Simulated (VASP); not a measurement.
# HgSe (Tiemannite): how cutoff and mesh change the relaxed cell, part 2 of 2

Aim: test the relaxed volume of HgSe (Tiemannite) against cutoff and mesh. The starting structure is a measured crystal structure from the Crystallography Open Database.

VASP 6.6.1.

Results so far: reference 29.03 Å³ an atom; a cutoff of 230 eV 28.24 Å³ an atom; a 4×4×4 mesh 29.24 Å³ an atom.

**5. Relaxation with a cutoff of 400 eV**

Level of this step: PBEsol; plane waves and PAW (Hg, Se) (VASP).

Against step 2 the input has ENCUT = 400.

Input file INCAR:

```
SYSTEM = HgSe
PREC = Accurate
ENCUT = 400
EDIFF = 1E-06
NELM = 100
ISMEAR = 1
SIGMA = 0.1
LREAL = .FALSE.
ALGO = Normal
GGA = PS
NBANDS = 15
LORBIT = 11
LWAVE = .FALSE.
LCHARG = .FALSE.
KPAR = 2
IBRION = 2
NSW = 50
ISIF = 3
EDIFFG = -0.01
```

Input file POSCAR:

```
HgSe
1.0
    0.0000000000      3.0420000000      3.0420000000
    3.0420000000      0.0000000000      3.0420000000
    3.0420000000      3.0420000000      0.0000000000
Hg Se
1 1
Direct
    0.0000000000      0.0000000000      0.0000000000
    0.7500000000      0.7500000000      0.7500000000
```

Input file KPOINTS:

```
Automatic mesh
0
Gamma
8 8 8
0 0 0
```

Potentials, in the order of the species: Hg and Se (PBE family, release 64).

Run with:

```sh
$ mpirun -np 2 vasp_std
```

Log:

```text
[... set-up lines as in an earlier step ...]
 entering main loop
       N       E                     dE             d eps       ncg     rms          rms(c)
DAV:   1     0.991619956732E+02    0.99162E+02   -0.73961E+03   870   0.867E+02
DAV:   2    -0.154520101170E+01   -0.10071E+03   -0.94867E+02  1003   0.234E+02
DAV:   3    -0.510034364155E+01   -0.35551E+01   -0.35446E+01  1038   0.460E+01
DAV:   4    -0.511401652233E+01   -0.13673E-01   -0.13672E-01  1087   0.294E+00
[...]
DAV:  11    -0.479875187634E+01   -0.93038E-05   -0.59671E-05   982   0.974E-02    0.322E-02
DAV:  12    -0.479874778933E+01    0.40870E-05   -0.14748E-05  1045   0.563E-02    0.791E-03
DAV:  13    -0.479874783470E+01   -0.45367E-07   -0.77753E-07   527   0.611E-03
   1 F= -.47987478E+01 E0= -.47987799E+01  d E =-.479875E+01
[...]
N       E                     dE             d eps       ncg     rms          rms(c)
DAV:   1    -0.507136368995E+01   -0.27262E+00   -0.51786E+00   898   0.265E+01    0.439E+00
[...]
DAV:   7    -0.480568503211E+01   -0.63682E-05   -0.57642E-06   961   0.158E-02    0.537E-03
DAV:   8    -0.480568536091E+01   -0.32880E-06   -0.88768E-07   807   0.104E-02
   2 F= -.48056854E+01 E0= -.48057559E+01  d E =-.693753E-02
 trial-energy change:   -0.006938  1 .order   -0.007190   -0.023752    0.009372
 step:   0.7076(harm=  0.7171)  dis= 0.00000  next Energy=    -4.807062 (dE=-0.831E-02)
[...]
N       E                     dE             d eps       ncg     rms          rms(c)
DAV:   1    -0.483027016574E+01   -0.24585E-01   -0.44001E-01   898   0.760E+00    0.110E+00
DAV:   2    -0.480942134924E+01    0.20849E-01   -0.45083E-02   891   0.310E+00    0.383E-01
DAV:   3    -0.480727818426E+01    0.21432E-02   -0.56766E-03  1010   0.731E-01    0.376E-01
DAV:   4    -0.480707670011E+01    0.20148E-03   -0.53642E-04   905   0.201E-01    0.331E-02
DAV:   5    -0.480706101278E+01    0.15687E-04   -0.14461E-04  1059   0.177E-01    0.364E-02
DAV:   6    -0.480706032766E+01    0.68512E-06   -0.23974E-05   919   0.653E-02    0.591E-03
DAV:   7    -0.480706059098E+01   -0.26333E-06   -0.34442E-07   603   0.419E-03
   3 F= -.48070606E+01 E0= -.48071196E+01  d E =-.831276E-02
[...]
reached required accuracy - stopping structural energy minimisation
```

Elapsed: 22 s, on 2 MPI ranks of Intel Xeon 6975P-C (Granite Rapids), shared host; peak memory 0.31 GiB; 35 s of CPU time.

OUTCAR, selected parts (step 5):

```text
  Total        0.0010352      0.0010352      0.0010352      0.0000000     -0.0000000     -0.0000000
  in kB        0.0286132      0.0286132      0.0286132      0.0000000     -0.0000000     -0.0000000
  external PRESSURE =       0.0286132 kB  Pullay stress =       0.0000000 kB

 POSITION                                       TOTAL-FORCE (eV/Angst)
 -----------------------------------------------------------------------------------
      0.00000      0.00000      0.00000         0.000000     -0.000000      0.000000
      4.60762      4.60762      4.60762        -0.000000      0.000000     -0.000000
 -----------------------------------------------------------------------------------
    total drift:                                0.000000      0.000000      0.000000

  FREE ENERGIE OF THE ION-ELECTRON SYSTEM (eV)
  ---------------------------------------------------
  free  energy   TOTEN  =        -4.8070605910 eV

  energy  without entropy=       -4.8072377256  energy(sigma->0) =       -4.80711964

[... 2 parts as in an earlier step ...]

[... 2 further parts left out ...]
[key lines of the parts left out:]
E-fermi :   1.3291
```

With a cutoff of 400 eV the cell ends at 28.984 Å³ an atom, -0.14 % from the reference; the bulk modulus is 51.8 GPa against 51.4 GPa.

**6. Relaxation with a 12×12×12 mesh**

Against step 2 the input has a 12×12×12 mesh. This run starts from the cell of an earlier relaxation, which isn't shown; the restart sets up the plane waves anew.

INCAR: that of step 5 with these lines changed.

```diff
@@ -2,3 +2,3 @@
 PREC = Accurate
-ENCUT = 400
+ENCUT = 450
 EDIFF = 1E-06
```

Input file POSCAR:

```
HgSe
1.0
    0.0000000000      3.0730144690      3.0730144690
    3.0730144690      0.0000000000      3.0730144690
    3.0730144690      3.0730144690      0.0000000000
Hg Se
1 1
Direct
    0.0000000000      0.0000000000      0.0000000000
    0.7500000000      0.7500000000      0.7500000000
```

Input file KPOINTS:

```
Automatic mesh
0
Gamma
12 12 12
0 0 0
```

Run with:

```sh
$ mpirun -np 2 vasp_std
```

Log:

```text
[... set-up lines as in an earlier step ...]
 entering main loop
       N       E                     dE             d eps       ncg     rms          rms(c)
DAV:   1     0.998850992445E+02    0.99885E+02   -0.78171E+03  2192   0.947E+02
DAV:   2    -0.141413361848E+01   -0.10130E+03   -0.95354E+02  2538   0.235E+02
DAV:   3    -0.510653801494E+01   -0.36924E+01   -0.36828E+01  2587   0.465E+01
DAV:   4    -0.512146804955E+01   -0.14930E-01   -0.14929E-01  2713   0.305E+00
[...]
DAV:  11    -0.480978026530E+01   -0.86206E-05   -0.52580E-05  2482   0.875E-02    0.299E-02
DAV:  12    -0.480977725825E+01    0.30071E-05   -0.11578E-05  2552   0.484E-02    0.737E-03
DAV:  13    -0.480977730974E+01   -0.51495E-07   -0.60737E-07  1305   0.558E-03
   1 F= -.48097773E+01 E0= -.48098115E+01  d E =-.480978E+01
[...]
reached required accuracy - stopping structural energy minimisation
```

The job ended after 27 s (2 MPI ranks; peak memory 0.38 GiB).

OUTCAR, selected parts (step 6):

```text
  Total       -0.0065397     -0.0065397     -0.0065397     -0.0000000      0.0000000     -0.0000000
  in kB       -0.1805267     -0.1805267     -0.1805267     -0.0000000      0.0000000     -0.0000000
  external PRESSURE =      -0.1805267 kB  Pullay stress =       0.0000000 kB

 POSITION                                       TOTAL-FORCE (eV/Angst)
 -----------------------------------------------------------------------------------
      0.00000      0.00000      0.00000         0.000000      0.000000      0.000000
      4.60952      4.60952      4.60952        -0.000000     -0.000000     -0.000000
 -----------------------------------------------------------------------------------
    total drift:                               -0.000000     -0.000000     -0.000000

  FREE ENERGIE OF THE ION-ELECTRON SYSTEM (eV)
  ---------------------------------------------------
  free  energy   TOTEN  =        -4.8097773097 eV

  energy  without entropy=       -4.8098799136  energy(sigma->0) =       -4.80981151

[... 1 part as in an earlier step ...]

[... 3 further parts left out ...]
[key lines of the parts left out:]
E-fermi :   1.3223
```

With a 12×12×12 mesh the cell ends at 29.020 Å³ an atom, -0.02 % from the reference; the bulk modulus is 51.3 GPa against 51.4 GPa.

**7. Comparison**

| run | volume (Å³/atom) | change (%) | bulk modulus (GPa) | pressure left (GPa) | core minutes |
| --- | --- | --- | --- | --- | --- |
| reference | 29.025 | - | 51.4 | -0.02 | 1.21 |
| a cutoff of 230 eV | 28.236 | -2.72 | 56.8 | 0.03 | 0.273 |
| a 4×4×4 mesh | 29.235 | 0.72 | 50.2 | -0.02 | 0.653 |
| a cutoff of 400 eV | 28.984 | -0.14 | 51.8 | 0.0 | 0.733 |
| a 12×12×12 mesh | 29.02 | -0.02 | 51.3 | -0.02 | 2.77 |

Core minutes are wall time times ranks, summed over the relaxations behind a row (those for a bulk modulus apart), on shared hosts.

**8. Summary of results**

```yaml
volume_of_the_reference: 29.03 Å³/atom
volume_against_the_reference_a_cutoff_of_230_ev: -2.72 %
volume_against_the_reference_a_4x4x4_mesh: +0.72 %
volume_against_the_reference_a_cutoff_of_400_ev: -0.14 %
volume_against_the_reference_a_12x12x12_mesh: -0.02 %
```

What this shows: The volume moves most with a cutoff of 230 eV: -2.72 % against the reference (450 eV, 8×8×8 mesh). On finer settings it changes by -0.02 % with a 12×12×12 mesh. The relaxations stop with up to 0.03 GPa left, which at the bulk modulus found here is 0.07 % of the volume. A cell that shrinks at the lower cutoff is the usual mark of Pulay stress, the error that a plane-wave basis makes when it is kept while the volume changes. The bulk modulus is more sensitive: it changes by +10.5 % with a cutoff of 230 eV. Further runs on this material are not shown.

[Lines on the potential files, build, host, timing and source positions are cut from VASP's logs without a mark.]

[Logs are printed without paths, hosts, clocks, repeated set-up lines and the standing remarks that a program may print on its own settings, such as how far it seeks lower states.]

[Hosts, paths, dates, database ids (printed as entryN), source tags and the programs' standing remarks are cut or masked in the printed files.]
